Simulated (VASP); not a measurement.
# What goes wrong when the modes of GeS are computed with a bad input

Some phonon runs on GeS get a fault in the input on purpose. Which of them show, and how? The starting structure is a measured crystal structure from the Crystallography Open Database.

Program: VASP 6.6.1. Level of theory: Kohn-Sham DFT with plane waves and PAW; LDA. Results are calculated unless marked as measured.

## Step 1: The starting structure

The structure is orthorhombic, space group Pnma (No. 62). Conventional cell: a = 10.481 Å, b = 3.646 Å, c = 4.299 Å, α = 90.00°, β = 90.00°, γ = 90.00°. Ge has 3 S at 2.44 to 2.45 Å nearest. Nearest to S lie 3 Ge at 2.44 to 2.45 Å. Farther neighbours and most contacts between anions are not listed.

As a file:

```xyz
8
Lattice="10.4810 0.0000 0.0000 0.0000 3.6460 0.0000 0.0000 0.0000 4.2990" Properties=species:S:1:pos:R:3 pbc="T T T"
Ge    9.2013    2.7345    3.7500
Ge    6.5202    0.9115    1.6005
Ge    3.9608    2.7345    2.6985
Ge    1.2797    0.9115    0.5490
S     1.5774    2.7345    2.1396
S     3.6631    0.9115    4.2891
S     6.8179    2.7345    0.0099
S     8.9036    0.9115    2.1594
```

## Step 2: Reference modes

The cell comes from a relaxation at this level, not shown (151.84 Å³).

File INCAR:

```
SYSTEM = GeS
PREC = Accurate
ENCUT = 450
EDIFF = 1E-08
NELM = 100
ISMEAR = 0
SIGMA = 0.03
LREAL = .FALSE.
ALGO = Normal
GGA = CA
NBANDS = 49
LORBIT = 11
LWAVE = .FALSE.
LCHARG = .FALSE.
KPAR = 8
IBRION = 6
NFREE = 2
POTIM = 0.015
NSW = 1
ISIF = 2
```

File POSCAR:

```
GeS
1.0
   10.2061293804      0.0000000000      0.0000000000
    0.0000000000      3.6434559565      0.0000000000
    0.0000000000      0.0000000000      4.0833482785
Ge S
4 4
Direct
    0.8809857728      0.7500000000      0.8833899348
    0.6190142272      0.2500000000      0.3833899348
    0.3809857728      0.7500000000      0.6166100652
    0.1190142272      0.2500000000      0.1166100652
    0.1472581965      0.7500000000      0.5048824455
    0.3527418035      0.2500000000      0.0048824455
    0.6472581965      0.7500000000      0.9951175545
    0.8527418035      0.2500000000      0.4951175545
```

File KPOINTS:

```
Automatic mesh
0
Gamma
2 6 6
0 0 0
```

Potentials, in the order of the species: Ge_d and S (LDA family, release 64).

Launch:

```
> mpirun -np 8 vasp_std
```

Log:

```text
[banner, memory and clock lines left out]
running    8 mpi-ranks, on    1 nodes
 distrk:  each k-point on    1 cores,    8 groups
 distr:  one band on    1 cores,    1 groups

 POSCAR found type information on POSCAR GeS
 POSCAR found :  2 types and       8 ions
|                                                                             |
|           W    W    AA    RRRRR   N    N  II  N    N   GGGG   !!!           |
|           W    W   A  A   R    R  NN   N  II  NN   N  G    G  !!!           |
|           W    W  A    A  R    R  N N  N  II  N N  N  G       !!!           |
|           W WW W  AAAAAA  RRRRR   N  N N  II  N  N N  G  GGG   !            |
|           WW  WW  A    A  R   R   N   NN  II  N   NN  G    G                |
|           W    W  A    A  R    R  N    N  II  N    N   GGGG   !!!           |
|                                                                             |
|     For optimal performance we recommend to set                             |
|       NCORE = 2 up to number-of-cores-per-socket                            |
|     NCORE specifies how many cores store one orbital (NPAR=cpu/NCORE).      |
|     This setting can greatly improve the performance of VASP for DFT.       |
|     The default, NCORE=1 might be grossly inefficient on modern             |
|     multi-core architectures or massively parallel machines. Do your        |
|     Unfortunately you need to use the default for GW and RPA                |
|     calculations (for HF NCORE is supported but not extensively tested      |
|     yet).                                                                   |
|                                                                             |

 LDA part: xc-table for (Slater(with rela. corr.)+CA(PZ))
 , standard interpolation
 POSCAR, INCAR and KPOINTS ok, starting setup
 FFT: planning ... GRIDC
 FFT: planning ... GRID_SOFT
 FFT: planning ... GRID
 WAVECAR not read
 entering main loop
       N       E                     dE             d eps       ncg     rms          rms(c)
DAV:   1     0.884817413816E+03    0.88482E+03   -0.33628E+04  3964   0.342E+03
DAV:   2     0.135260190224E+03   -0.74956E+03   -0.71726E+03  3136   0.935E+02
DAV:   3    -0.288802950121E+02   -0.16414E+03   -0.15661E+03  3650   0.223E+02
DAV:   4    -0.421697756987E+02   -0.13289E+02   -0.13088E+02  3789   0.693E+01
DAV:   5    -0.426011711026E+02   -0.43140E+00   -0.42989E+00  3699   0.132E+01    0.138E+01
DAV:   6    -0.419181346529E+02    0.68304E+00   -0.13309E+00  4438   0.629E+00    0.876E+00
DAV:   7    -0.418662800187E+02    0.51855E-01   -0.56509E-01  4034   0.286E+00    0.141E+00
DAV:   8    -0.418537101259E+02    0.12570E-01   -0.76493E-02  4130   0.189E+00    0.393E-01
DAV:   9    -0.418536374798E+02    0.72646E-04   -0.82774E-03  3653   0.466E-01    0.166E-01
DAV:  10    -0.418536834557E+02   -0.45976E-04   -0.72474E-04  4289   0.146E-01    0.700E-02
DAV:  11    -0.418536814066E+02    0.20491E-05   -0.59471E-05  4347   0.563E-02    0.195E-02
DAV:  12    -0.418536787545E+02    0.26521E-05   -0.11226E-05  3864   0.156E-02    0.703E-03
DAV:  13    -0.418536787566E+02   -0.21155E-08   -0.24612E-06  4010   0.944E-03    0.179E-03
DAV:  14    -0.418536787400E+02    0.16607E-07   -0.39209E-07  3826   0.465E-03    0.173E-03
DAV:  15    -0.418536787285E+02    0.11471E-07   -0.75117E-08  3251   0.176E-03    0.503E-04
DAV:  16    -0.418536787287E+02   -0.21100E-09   -0.13031E-08  2274   0.823E-04
   1 F= -.41853679E+02 E0= -.41853679E+02  d E =-.176444E-24
[... from here on, the cycles between the ionic steps are left out ...]
   2 F= -.41853013E+02 E0= -.41853013E+02  d E =-.272048E-24
   3 F= -.41853038E+02 E0= -.41853038E+02  d E =-.203027E-23
   4 F= -.41853297E+02 E0= -.41853297E+02  d E =-.180288E-25
   5 F= -.41853297E+02 E0= -.41853297E+02  d E =-.197405E-23
   6 F= -.41853055E+02 E0= -.41853055E+02  d E =-.259716E-23
   7 F= -.41853011E+02 E0= -.41853011E+02  d E =-.206779E-25
   8 F= -.41852959E+02 E0= -.41852959E+02  d E =-.331302E-26
   9 F= -.41852981E+02 E0= -.41852981E+02  d E =-.171776E-21
  10 F= -.41853122E+02 E0= -.41853122E+02  d E =-.497960E-25
  11 F= -.41853122E+02 E0= -.41853122E+02  d E =-.816967E-24
  12 F= -.41852947E+02 E0= -.41852947E+02  d E =-.308660E-22
 Finite differences progress:
  Degree of freedom:   6/  6
  Displacement:        1/  2
  Total:              11/ 12
 bond charge predicted
       N       E                     dE             d eps       ncg     rms          rms(c)
DAV:   1    -0.418492157406E+02    0.37308E-02   -0.91047E-01  3764   0.250E+00    0.495E-01
DAV:   2    -0.418530609763E+02   -0.38452E-02   -0.42630E-02  4124   0.101E+00    0.105E-01
DAV:   3    -0.418530190672E+02    0.41909E-04   -0.13744E-03  4452   0.368E-01    0.797E-02
DAV:   4    -0.418529500774E+02    0.68990E-04   -0.27216E-04  4182   0.973E-02    0.320E-02
DAV:   5    -0.418529564177E+02   -0.63402E-05   -0.74041E-05  3392   0.622E-02    0.153E-02
DAV:   6    -0.418529561778E+02    0.23984E-06   -0.31887E-06  4069   0.321E-02    0.953E-03
DAV:   7    -0.418529553748E+02    0.80301E-06   -0.40122E-06  4490   0.175E-02    0.158E-03
DAV:   8    -0.418529554035E+02   -0.28638E-07   -0.74889E-07  3733   0.611E-03    0.207E-03
DAV:   9    -0.418529553987E+02    0.47348E-08   -0.72648E-08  3552   0.249E-03
  13 F= -.41852955E+02 E0= -.41852955E+02  d E =-.151003E-26
 Finite differences progress:
  Degree of freedom:   6/  6
  Displacement:        2/  2
  Total:              12/ 12
```

The job ended after 3.1 min (8 MPI ranks of Intel Xeon 6975P-C (Granite Rapids), shared host; peak memory 3.4 GiB).

Lines that name or quote the potential files are left out of all logs, and their timing lines are given in words.

(Part 1 of 3 ends here.)

[Lines on the potential files, build, host, timing and source positions are cut from VASP's logs without a mark.]

[Logs are printed without paths, hosts, clocks, repeated set-up lines and the standing remarks that a program may print on its own settings, such as how far it seeks lower states.]

[Hosts, paths, dates, database ids (printed as entryN), source tags and the programs' standing remarks are cut or masked in the printed files.]
